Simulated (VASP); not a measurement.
# CdAg (R-3m) in VASP: further runs

CdAg is run at these levels: r2SCAN; tasks: electric field gradients.

All numbers are computed with VASP 6.6.1; they aren't measurements. Logs are shortened: lines on timing, memory, paths and dates and some standing lists are left out, and cuts for length are marked.

## Step 1: The cell of the first run

The structure is trigonal, space group R-3m (No. 166). The conventional cell has a = 2.745 Å, b = 2.745 Å, c = 13.038 Å, α = 90.00°, β = 90.00°, γ = 120.00°. Within 3.5 Å of Cd (site symmetry -3m) lie 6 Ag at 2.69 Å and 6 Cd at 2.75 Å. Ag (site symmetry -3m) has 6 Cd at 2.69 Å and 6 Ag at 2.75 Å within 3.5 Å.

## Step 2: Electric field gradients, r2SCAN (14.18 Å³/atom)

The input, POSCAR:

```
CdAg
1.0
    1.3725663306      0.7924515404      4.3459974862
   -1.3725663306      0.7924515404      4.3459974862
    0.0000000000     -1.5849030809      4.3459974862
Cd Ag
1 1
Direct
    0.5000000000      0.5000000000      0.5000000000
    0.0000000000      0.0000000000      0.0000000000
```

The input, INCAR.step1:

```
SYSTEM = CdAg
  PREC = Accurate
  ENCUT = 520
  ISMEAR = -1
  SIGMA = 0.05
  LREAL = .FALSE.
  LASPH = .TRUE.
  NELM = 80
  NBANDS = 18
  GGA = PE
  ALGO = Normal
  EDIFF = 1E-4
  LWAVE = .TRUE.
  LCHARG = .FALSE.
```

The input, INCAR.step2:

```
SYSTEM = CdAg
  PREC = Accurate
  ENCUT = 520
  EDIFF = 1E-8
  ISMEAR = -1
  SIGMA = 0.05
  LREAL = .FALSE.
  LASPH = .TRUE.
  NELM = 80
  ALGO = Normal
  ISIF = 2
  LWAVE = .FALSE.
  LCHARG = .FALSE.
  METAGGA = R2SCAN
  LMIXTAU = .TRUE.
  LEFG = .TRUE.
  NBANDS = 18
  ISTART = 1
```

The input, KPOINTS:

```
Automatic mesh
0
G
  14 14 14
  0 0 0
```

Potentials or basis: VASP PAW PBE potentials, release 64 (Cd, Ag).

The run is started by

```console
cat potpaw_PBE.64/Cd/POTCAR potpaw_PBE.64/Ag/POTCAR > POTCAR
cp INCAR.step1 INCAR
mpirun -np 1 vasp_std > vasp.out
cp INCAR.step2 INCAR
mpirun -np 1 vasp_std > vasp.out
```

OUTCAR:

```text
SYSTEM = CdAg
   PREC = Accurate
   ENCUT = 520
   EDIFF = 1E-8
   ISMEAR = -1
   LREAL = .FALSE.
   LASPH = .TRUE.
   NELM = 80
   ISIF = 2
   METAGGA = R2SCAN
   ISTART = 1

 ion  position               nearest neighbor table
   1  0.500  0.500  0.500-   2 2.69   2 2.69   2 2.69   2 2.69   2 2.69   2 2.69
   2  0.000  0.000  0.000-   1 2.69   1 2.69   1 2.69   1 2.69   1 2.69   1 2.69

  LATTYP: Found a trigonal (rhomboedric) cell.
 ALAT       =     4.6259714575
 COS(alpha) =     0.8239278041

  Lattice vectors:

 A1 = (   1.3725663306,   0.7924515404,   4.3459974862)
 A2 = (  -1.3725663306,   0.7924515404,   4.3459974862)
 A3 = (   0.0000000000,  -1.5849030809,   4.3459974862)

Analysis of symmetry for initial positions (statically):
=====================================================================
 Subroutine PRICEL returns:
 Original cell was already a primitive cell.

 Routine SETGRP: Setting up the symmetry group for a
 trigonal (rhombohedral) supercell.

 Subroutine GETGRP returns: Found 12 space group operations
 (whereof 12 operations were pure point group operations)
 out of a pool of 12 trial point group operations.

The static configuration has the point symmetry D_3d.

Analysis of symmetry for dynamics (positions and initial velocities):
=====================================================================
 Subroutine PRICEL returns:
 Original cell was already a primitive cell.

 Routine SETGRP: Setting up the symmetry group for a
 trigonal (rhombohedral) supercell.

 Subroutine GETGRP returns: Found 12 space group operations
 (whereof 12 operations were pure point group operations)
 out of a pool of 12 trial point group operations.

The dynamic configuration has the point symmetry D_3d.

 Subroutine INISYM returns: Found 12 space group operations
 (whereof 12 operations are pure point group operations),
 and found     1 'primitive' translations

----------------------------------------------------------------------------------------

                                     Primitive cell

  volume of cell :      28.3626

  direct lattice vectors                    reciprocal lattice vectors
     1.372566331  0.792451540  4.345997486     0.364281120  0.210317803  0.076698925
    -1.372566331  0.792451540  4.345997486    -0.364281120  0.210317803  0.076698925
     0.000000000 -1.584903081  4.345997486     0.000000000 -0.420635605  0.076698925

  length of vectors
     4.625971458  4.625971458  4.625971458     0.427571090  0.427571090  0.427571090

  position of ions in fractional coordinates (direct lattice)
     0.500000000  0.500000000  0.500000000
     0.000000000  0.000000000  0.000000000

  ion indices of the primitive-cell ions
   primitive index   ion index
                 1           1
                 2           2

----------------------------------------------------------------------------------------

 KPOINTS: Automatic mesh

Automatic generation of k-mesh.
 Grid dimensions read from file:
 generate k-points for:   14   14   14

 Generating k-lattice:

  Cartesian coordinates                     Fractional coordinates (reciprocal lattice)
     0.026020080  0.015022700  0.005478495     0.071428571  0.000000000  0.000000000
    -0.026020080  0.015022700  0.005478495     0.000000000  0.071428571  0.000000000
     0.000000000 -0.030045400  0.005478495     0.000000000  0.000000000  0.071428571

  Length of vectors
     0.030540792  0.030540792  0.030540792

  Shift w.r.t. Gamma in fractional coordinates (k-lattice)
     0.000000000  0.000000000  0.000000000

 Subroutine IBZKPT returns following result:
 ===========================================

 Found    288 irreducible k-points:

 Following reciprocal coordinates:
            Coordinates               Weight
  0.000000  0.000000  0.000000      1.000000
  0.071429  0.000000  0.000000      6.000000
  0.142857  0.000000  0.000000      6.000000
  0.214286  0.000000  0.000000      6.000000
  0.285714 -0.000000  0.000000      6.000000
  0.357143 -0.000000 -0.000000      6.000000
[... 16 lines left out ...]
  0.214286  0.142857 -0.000000     12.000000
  0.285714  0.142857 -0.000000     12.000000
 [... further k-points ...]
   k-points           NKPTS =    288   k-points in BZ     NKDIM =    288   number of bands    NBANDS=     18
   number of dos      NEDOS =    301   number of ions     NIONS =      2
   total plane-waves  NPLWV =  46656
   dimension x,y,z NGX =    36 NGY =   36 NGZ =   36
   dimension x,y,z NGXF=    72 NGYF=   72 NGZF=   72
   ions per type =               1   1
   NGX,Y,Z   is equivalent  to a cutoff of  12.94, 12.94, 12.94 a.u.
   NGXF,Y,Z  is equivalent  to a cutoff of  25.88, 25.88, 25.88 a.u.
 SYSTEM =  CdAg
   PREC   = accura    normal or accurate (medium, high low for compatibility)
   ISTART =      1    job   : 0-new  1-cont  2-samecut
   ICHARG =      0    charge: 1-file 2-atom 10-const
   ISPIN  =      1    spin polarized calculation?
   LNONCOLLINEAR =      F non collinear calculations
   LSORBIT =      F    spin-orbit coupling
   LASPH  =      T    aspherical Exc in radial PAW
   ENCUT  =  520.0 eV  38.22 Ry    6.18 a.u.   8.60  8.60  8.60*2*pi/ulx,y,z
   NELM   =     80;   NELMIN=  2; NELMDL=  0     # of ELM steps
   EDIFF  = 0.1E-07   stopping-criterion for ELM
   LREAL  =      F    real-space projection
   EDIFFG = 0.1E-06   stopping-criterion for IOM
   NSW    =      0    number of steps for IOM
   IBRION =     -1    ionic relax: 0-MD 1-quasi-New 2-CG
   NFREE  =      0    steps in history (QN), initial steepest desc. (CG)
   ISIF   =      2    stress and relaxation
   ISYM   =      2    0-nonsym 1-usesym 2-fastsym
   POTIM  = 0.5000    time-step for ionic-motion
   TEBEG  =    0.0;   TEEND  =   0.0 temperature during run
   PSTRESS=    0.0 pullay stress
   NELECT =      23.0000    total number of electrons
   NUPDOWN=      -1.0000    fix difference up-down
   EMIN   =  10.00;   EMAX   =-10.00  energy-range for DOS
   EFERMI =   0.00;   METHOD = LEGACY
   ISMEAR =    -1;   SIGMA  =   0.05  broadening in eV -4-tet -1-fermi 0-gaus
   EFERMI_NEDOS =   21; number of points for ismear=-14 and -15
   IALGO  =     38    algorithm
   IMIX   =      4    mixing-type and parameters
     AMIX     =   0.40;   BMIX     =  1.00
     AMIX_MAG =   1.60;   BMIX_MAG =  1.00
  volume/ion in A,a.u.               =      14.18        95.70
  Fermi-wavevector in a.u.,A,eV,Ry     =   1.526635  2.884922 31.709930  2.330614
  Thomas-Fermi vector in A             =   2.634641
   LORBIT       =      0    0 simple, 1 ext, 2 COOP (PROOUT), +10 PAW based schemes
   METAGGA = R2SCAN    functional components
   LHFCALC =     F    Hartree Fock is set to
   AEXX    =    0.0000 exact exchange contribution
   IVDW    =     0    specifies the selected vdW correction
   LEPSILON=     F    determine dielectric tensor
   LRPA    =     F    only Hartree local field effects (RPA)
 non-spin polarized calculation
  energy-cutoff  :      520.00
  volume of cell :       28.36
 maximum number of plane-waves:       774
   NGX = 17   NGY = 17   NGZ = 17

 number of electron      22.9999997 magnetization

 Free energy of the ion-electron system (eV)
  ---------------------------------------------------
  ext. energy  EPLUGINS =         0.00000000
  ---------------------------------------------------
  free energy    TOTEN  =       -40.35503072 eV

  energy without entropy =      -40.35199694  energy(sigma->0) =      -40.35351383

 E-fermi :   9.2319     XC(G=0): -14.4891

 val. band max:        9.1718240944   @ k =   0.5000   0.4286   0.0000
 cond. band min:       9.2391418488   @ k =   0.2143   0.0000   0.0000
 fundamental gap:      0.0673177543
 Fermi energy:         9.2318708424

 k-point     1 :       0.0000    0.0000    0.0000
  band No.  band energies     occupation
      1      -2.8820      2.00000
      2      -2.1109      2.00000
      3      -1.6495      2.00000
      4      -1.6495      2.00000
      5      -0.7051      2.00000
      6      -0.7051      2.00000
[... 10 lines left out ...]
     17      27.5476      0.00000
     18      29.8438      0.00000

 k-point     2 :       0.0714    0.0000    0.0000
  band No.  band energies     occupation
      1      -2.7483      2.00000
      2      -2.0072      2.00000
      3      -1.6869      2.00000
      4      -1.5725      2.00000
      5      -0.7890      2.00000
      6      -0.7103      2.00000
[... 10 lines left out ...]
     17      27.0687      0.00000
     18      28.7167      0.00000

 k-point     3 :       0.1429    0.0000    0.0000
  band No.  band energies     occupation
      1      -2.4499      2.00000
      2      -1.8131      2.00000
      3      -1.5975      2.00000
      4      -1.3524      2.00000
      5      -1.0114      2.00000
      6      -0.7253      2.00000
[... 10 lines left out ...]
     17      26.0225      0.00000
     18      26.9561      0.00000

 k-point     4 :       0.2143    0.0000    0.0000
  band No.  band energies     occupation
      1      -2.3363      2.00000
      2      -1.7122      2.00000
      3      -1.3317      2.00000
      4      -1.0253      2.00000
      5      -0.8786      2.00000
      6      -0.7437      2.00000
[... 375 lines left out ...]
      4      -1.3498      2.00000
      5      -0.9581      2.00000
      6      -0.7512      2.00000
[... 10 lines left out ...]
     17      25.7469      0.00000
     18      26.8282      0.00000

 k-point    23 :       0.2143    0.1429   -0.0000
  band No.  band energies     occupation
      1      -2.2764      2.00000
      2      -1.8539      2.00000
      3      -1.4647      2.00000
      4      -1.1783      2.00000
      5      -0.7981      2.00000
      6      -0.7648      2.00000
[... 10 lines left out ...]
     17      26.0748      0.00000
     18      27.2532      0.00000

 k-point    24 :       0.2857    0.1429   -0.0000
  band No.  band energies     occupation
      1      -2.0136      2.00000
      2      -1.9473      2.00000
      3      -1.5556      2.00000
      4      -1.1301      2.00000
      5      -0.8453      2.00000
      6       0.0313      2.00000
[... 10 lines left out ...]
     17      24.4676      0.00000
     18      28.7599      0.00000

 [... further k-points ...]

------------------------ aborting loop because EDIFF is reached ----------------------------------------

  FORCE on cell =-STRESS in cart. coord.  units (eV):
  Direction    XX          YY          ZZ          XY          YZ          ZX
  --------------------------------------------------------------------------------------
  -------------------------------------------------------------------------------------
  Total        9.3534766      9.3534766     10.2172074      0.0000000     -0.0000000      0.0000000
  in kB      528.3684400    528.3684400    577.1597228      0.0000000     -0.0000000      0.0000000
  external PRESSURE =     544.6322009 kB  Pullay stress =       0.0000000 kB

 VOLUME and BASIS-vectors are now :
 -----------------------------------------------------------------------------
  energy-cutoff  :      520.00
  volume of cell :       28.36
      direct lattice vectors                 reciprocal lattice vectors
     1.372566331  0.792451540  4.345997486     0.364281120  0.210317803  0.076698925
    -1.372566331  0.792451540  4.345997486    -0.364281120  0.210317803  0.076698925
     0.000000000 -1.584903081  4.345997486     0.000000000 -0.420635605  0.076698925

 POSITION                                       TOTAL-FORCE (eV/Angst)
 -----------------------------------------------------------------------------------
      0.00000     -0.00000      6.51900         0.000000     -0.000000      0.000000
      0.00000      0.00000      0.00000         0.000000      0.000000     -0.000000
 -----------------------------------------------------------------------------------
    total drift:                                0.000000     -0.000000      0.000000

  FREE ENERGIE OF THE ION-ELECTRON SYSTEM (eV)
  ---------------------------------------------------
  free  energy   TOTEN  =       -40.3550307222 eV

  energy  without entropy=      -40.3519969435  energy(sigma->0) =      -40.35351383

 Electric field gradients (V/A^2)
---------------------------------------------------------------------
 ion       V_xx      V_yy      V_zz      V_xy      V_xz      V_yz
---------------------------------------------------------------------
   1      19.824    19.824   -39.647    -0.000    -0.000     0.000
   2      -1.040    -1.040     2.080    -0.000    -0.000     0.000
---------------------------------------------------------------------

 Electric field gradients after diagonalization (V/A^2)
 (convention: |V_zz| > |V_xx| > |V_yy|)
----------------------------------------------------------------------
 ion       V_xx      V_yy      V_zz     asymmetry (V_yy - V_xx)/ V_zz
----------------------------------------------------------------------
   1      19.824    19.824   -39.647       0.000
   2      -1.040    -1.040     2.080       0.000
----------------------------------------------------------------------

           NMR quadrupolar parameters

 Cq : quadrupolar parameter    Cq=e*Q*V_zz/h
 eta: asymmetry parameters     (V_yy - V_xx)/ V_zz
 Q  : nuclear electric quadrupole moment in mb (millibarn)
----------------------------------------------------------------------
 ion       Cq(MHz)       eta       Q (mb)
----------------------------------------------------------------------
   1      -0.096       0.000       1.000
   2       0.005       0.000       1.000
----------------------------------------------------------------------
```

Wall time 12 min (1 thread of Intel Xeon Platinum 8488C (Sapphire Rapids), shared host); peak memory 0.33 GiB.

What came out:

| Quantity | Value |
| --- | --- |
| Free energy | -40.3550 eV |
| Pressure | 54.5 GPa |
| Band gap on the k mesh | zero (an odd number of electrons rules out a gap without spin polarisation) |
| Largest electric field gradient by atom | Cd -39.6; Ag +2.1 V/Å² |

Electric field gradients, principal values (V/Å²):
```tsv
atom	least	middle	greatest (by size)
1 Cd	19.824	19.824	-39.647
2 Ag	-1.040	-1.040	2.080
```

Caveat: the cell stands under pressure; without QUAD_EFG the Cq values of the log hold for a quadrupole moment of 1 mb, not for the nuclei; the PAW data sets were made with another functional, which shifts forces and pressure a little.

(Part 1 of 2 ends here.)

The gap in the log of VASP goes by the Fermi energy; the results here count the filled bands.